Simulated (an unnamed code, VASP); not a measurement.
# Cross-check of Zn (Zinc) between VASP and the unnamed code, part 2 of 2

Wanted: the spread between two codes on one cell, functional and k mesh. The structure shown is the end of the unnamed-code relaxation below.

VASP 6.6.1 and the unnamed code.

So far. Step 3 (VASP: single point, PBEsol, pair 1): The run ends at a pressure of 1.17 GPa.

### 6. VASP: single point, PBEsol, pair 2

Level of this step: PBEsol; plane waves and PAW (Zn) (VASP).

The same cell, functional, mesh and smearing now go to VASP, with its own data sets.

Contents of INCAR:

```
SYSTEM = Zn
PREC = Accurate
ENCUT = 500
EDIFF = 1E-06
NELM = 120
ISMEAR = 1
SIGMA = 0.2
LREAL = .FALSE.
ALGO = Normal
GGA = PS
NBANDS = 18
LORBIT = 11
LWAVE = .FALSE.
LCHARG = .FALSE.
ISIF = 2
LASPH = .TRUE.
GGA_COMPAT = .FALSE.
KPAR = 2
```

Contents of POSCAR:

```
Zn
1.0
    2.6055502642      0.0000000000      0.0000000000
   -1.3027751321      2.2564727197      0.0000000000
    0.0000000000      0.0000000000      4.8077145545
Zn
2
Direct
    0.3333333388      0.6666666722      0.2500000000
    0.6666666722      0.3333333388      0.7500000000
```

Contents of KPOINTS:

```
Automatic mesh
0
Gamma
18 18 8
0 0 0
```

The projector-augmented-wave data sets are Zn (PBE family, release 64).

Launch:

```bash
$ mpirun -np 2 vasp_std
```

Numbers of over 12 decimals in the logs are rounded to 6 here.

The program printed:

```text
[banner, memory and clock lines left out]
running    2 mpi-ranks, on    1 nodes
[...]
[... a notice as in an earlier step ...]

 LDA part: xc-table for (Slater+PW92), standard interpolation
 POSCAR, INCAR and KPOINTS ok, starting setup
[...]
entering main loop
       N       E                     dE             d eps       ncg     rms          rms(c)
DAV:   1     0.103978174869E+03    0.10398E+03   -0.12260E+04  6956   0.211E+03
DAV:   2     0.483484229079E+00   -0.10349E+03   -0.10044E+03  6670   0.292E+02
DAV:   3    -0.348765209540E+01   -0.39711E+01   -0.39566E+01  7478   0.661E+01
DAV:   4    -0.350741531989E+01   -0.19763E-01   -0.19757E-01  7352   0.468E+00
[...]
DAV:   9    -0.317018924795E+01    0.44259E-04   -0.24423E-04  9104   0.221E-01    0.320E-02
DAV:  10    -0.317019366523E+01   -0.44173E-05   -0.21578E-05  6874   0.422E-02    0.284E-03
DAV:  11    -0.317019352151E+01    0.14372E-06   -0.49917E-07  3806   0.113E-02
   1 F= -.31701935E+01 E0= -.31702825E+01  d E =0.267033E-03
```

Hardware: 2 MPI ranks of Intel Xeon Platinum 8375C at 2.90GHz (Ice Lake), shared host.

From OUTCAR (step 6):

```text
  Total        0.1049182      0.1049182      0.1428431      0.0000000     -0.0000000      0.0000000
  in kB        5.9469356      5.9469356      8.0965812      0.0000000     -0.0000000      0.0000000
  external PRESSURE =       6.6634841 kB  Pullay stress =       0.0000000 kB

 POSITION                                       TOTAL-FORCE (eV/Angst)
 -----------------------------------------------------------------------------------
      0.00000      1.50432      1.20193         0.000000      0.000000      0.000000
      1.30278      0.75216      3.60579        -0.000000     -0.000000      0.000000
 -----------------------------------------------------------------------------------
    total drift:                               -0.000001     -0.000001     -0.000000

  FREE ENERGIE OF THE ION-ELECTRON SYSTEM (eV)
  ---------------------------------------------------
  free  energy   TOTEN  =        -3.1701935215 eV

  energy  without entropy=       -3.1704605548  energy(sigma->0) =       -3.17028253

[... 1 part as in an earlier step ...]

[... 2 further parts left out ...]
[key lines of the parts left out:]
E-fermi :   3.6270
```

The run ends at a pressure of 0.67 GPa.

### 7. Comparison

Compared:

```csv
quantity,unnamed code,VASP,difference
pressure (GPa),0.16,0.67,-0.51
```

### 8. The unnamed code: relaxation, PBEsol

This run makes the geometry at which the two programs are then compared. The cell compared in this pair holds 28.13 Å³, against 28.27 Å³ for the pair before.

The structure compared here is the end of the unnamed-code relaxation.

Contents of input.yaml:

```yaml
crystal:
  lattice:
    - [2.6055502642, 0.0, 0.0]
    - [-1.3027751321, 2.2564727197, 0.0]
    - [0.0, 0.0, 4.7586562427]
  atoms:
    - { symbol: Zn, position: [0.3333333315, 0.6666666685, 0.25] }
    - { symbol: Zn, position: [0.6666666685, 0.3333333315, 0.75] }
kpoints:
  mp_grid: { grid: [18, 18, 8] }
hamiltonian:
  xc: pbesol
  pseudopotentials: { kind: paw, paw: { folder: soft_1 }, xc_functional: pbe }
scf:
  occupations: { method: methfessel_paxton, width: 0.2 }
output:
  forces: true
  stress: true
  eigenvalues: true
relax:
  adjacent_minimum: "off"
  f_tol: 0.001
  max_steps: 60
  cell: { stress_tol: 0.01, fix: [c, angles] }
```

Launch:

```bash
$ dft run input.yaml --threads 4 --pin off --max-ram 10240MiB --backend cpu --events-out ev --progress --plain --runs-dir out
```

The program printed:

```text
[...]
Crystal: 2 atoms, lattice volume = 27.978 Å³
Basis set: ecut = 420 eV, 561 PW (Γ), exchange–correlation on 36×36×64 points (8 copies of the dense FFT grid, shifted against one another)
Bands: 16, of which v1, the nominal top of the filled ones, is band 12 counted from 1 (11 counted from 0)
Symmetry: 8 space group operations
k-points: 455 of 2592
[...]
k-point 454: bands = [... 8 lower, 5.0713, 5.0713, 9.8687, 9.8687, 12.2628, 12.2628, 22.8695, 22.8695]
--- Relaxed structure (3 steps of the walk, 3 accepted, 1 SCFs on fresh bases) ---
[...]
cell:  # Å, volume = 28.1291 Å³
    - [2.612584, 0, 0.0]
    - [-1.306292, 2.262565, 0.0]
    - [0.0, 0.0, 4.7586562427]
  atoms:
    - { symbol: Zn, position: [0.333333, 0.666667, 0.250000] }
    - { symbol: Zn, position: [0.666667, 0.333333, 0.75] }
[key lines of the parts left out:]
SCF converged after 5 iterations
Free energy (F): -6561.813294 eV
Fermi energy:    12.158347 eV
P = ⅓ Tr σ = 0.3717 GPa (3.717 kbar)
```

The job ended after 9.3 s (4 threads of Arm Neoverse V2, shared host; peak memory 0.48 GiB).

### 9. VASP: single point, PBEsol, pair 3

The same cell, functional, mesh and smearing now go to VASP, with its own data sets.

INCAR is that of step 6.

Contents of POSCAR:

```
Zn
1.0
    2.6125844999      0.0000000000      0.0000000000
   -1.3062922499      2.2625645464      0.0000000000
    0.0000000000      0.0000000000      4.7586562427
Zn
2
Direct
    0.3333333373      0.6666666707      0.2500000000
    0.6666666707      0.3333333373      0.7500000000
```

KPOINTS is that of step 6.

Launch:

```bash
$ mpirun -np 2 vasp_std
```

The program printed:

```text
[... set-up lines as in an earlier step ...]
 entering main loop
       N       E                     dE             d eps       ncg     rms          rms(c)
DAV:   1     0.105303178687E+03    0.10530E+03   -0.12293E+04  6836   0.210E+03
DAV:   2     0.578234738789E+00   -0.10472E+03   -0.10163E+03  6700   0.295E+02
DAV:   3    -0.348742007562E+01   -0.40657E+01   -0.40512E+01  7488   0.669E+01
DAV:   4    -0.350774092539E+01   -0.20321E-01   -0.20316E-01  7478   0.475E+00
[...]
DAV:   9    -0.316877299503E+01    0.45263E-04   -0.23633E-04  9172   0.219E-01    0.319E-02
DAV:  10    -0.316877745848E+01   -0.44635E-05   -0.21453E-05  6914   0.419E-02    0.291E-03
DAV:  11    -0.316877731178E+01    0.14670E-06   -0.49567E-07  3796   0.114E-02
   1 F= -.31687773E+01 E0= -.31689185E+01  d E =0.423710E-03
```

OUTCAR, selected parts (step 9):

```text
  Total        0.1030410      0.1030410      0.2599328      0.0000000      0.0000000      0.0000000
  in kB        5.8690144      5.8690144     14.8052593      0.0000000      0.0000000      0.0000000
  external PRESSURE =       8.8477627 kB  Pullay stress =       0.0000000 kB

 POSITION                                       TOTAL-FORCE (eV/Angst)
 -----------------------------------------------------------------------------------
      0.00000      1.50838      1.18966         0.000000     -0.000000      0.000000
      1.30629      0.75419      3.56899        -0.000000      0.000000      0.000000
 -----------------------------------------------------------------------------------
    total drift:                               -0.000001     -0.000001     -0.000000

  FREE ENERGIE OF THE ION-ELECTRON SYSTEM (eV)
  ---------------------------------------------------
  free  energy   TOTEN  =        -3.1687773118 eV

  energy  without entropy=       -3.1692010219  energy(sigma->0) =       -3.16891855

[... 1 part as in an earlier step ...]

[... 2 further parts left out ...]
[key lines of the parts left out:]
E-fermi :   3.6433
```

The run ends at a pressure of 0.88 GPa.

### 10. Differences

The two programs side by side:

```csv
quantity,unnamed code,VASP,difference
pressure (GPa),0.37,0.88,-0.51
```

### 11. What came out

```
difference in pressure (single point, PBEsol, pair 1) : -0.52 GPa
difference in pressure (single point, PBEsol, pair 2) : -0.51 GPa
difference in pressure (single point, PBEsol, pair 3) : -0.51 GPa
```

What this shows: The difference in pressure is -0.52 GPa (single point, PBEsol, pair 1), within the 1 GPa picked in this series as the mark of a large difference. 5 further pairs of this series are not shown here. How closely two codes agree says nothing of how well the functional describes the real material.

[Lines on the potential files, build, host, timing and source positions are cut from VASP's logs without a mark.]

[Logs are printed without paths, hosts, clocks, repeated set-up lines and the standing remarks that a program may print on its own settings, such as how far it seeks lower states.]

[Hosts, paths, dates, database ids (printed as entryN), source tags and the programs' standing remarks are cut or masked in the printed files.]

[VASP runs that did not converge can be left out without a line of their own.]
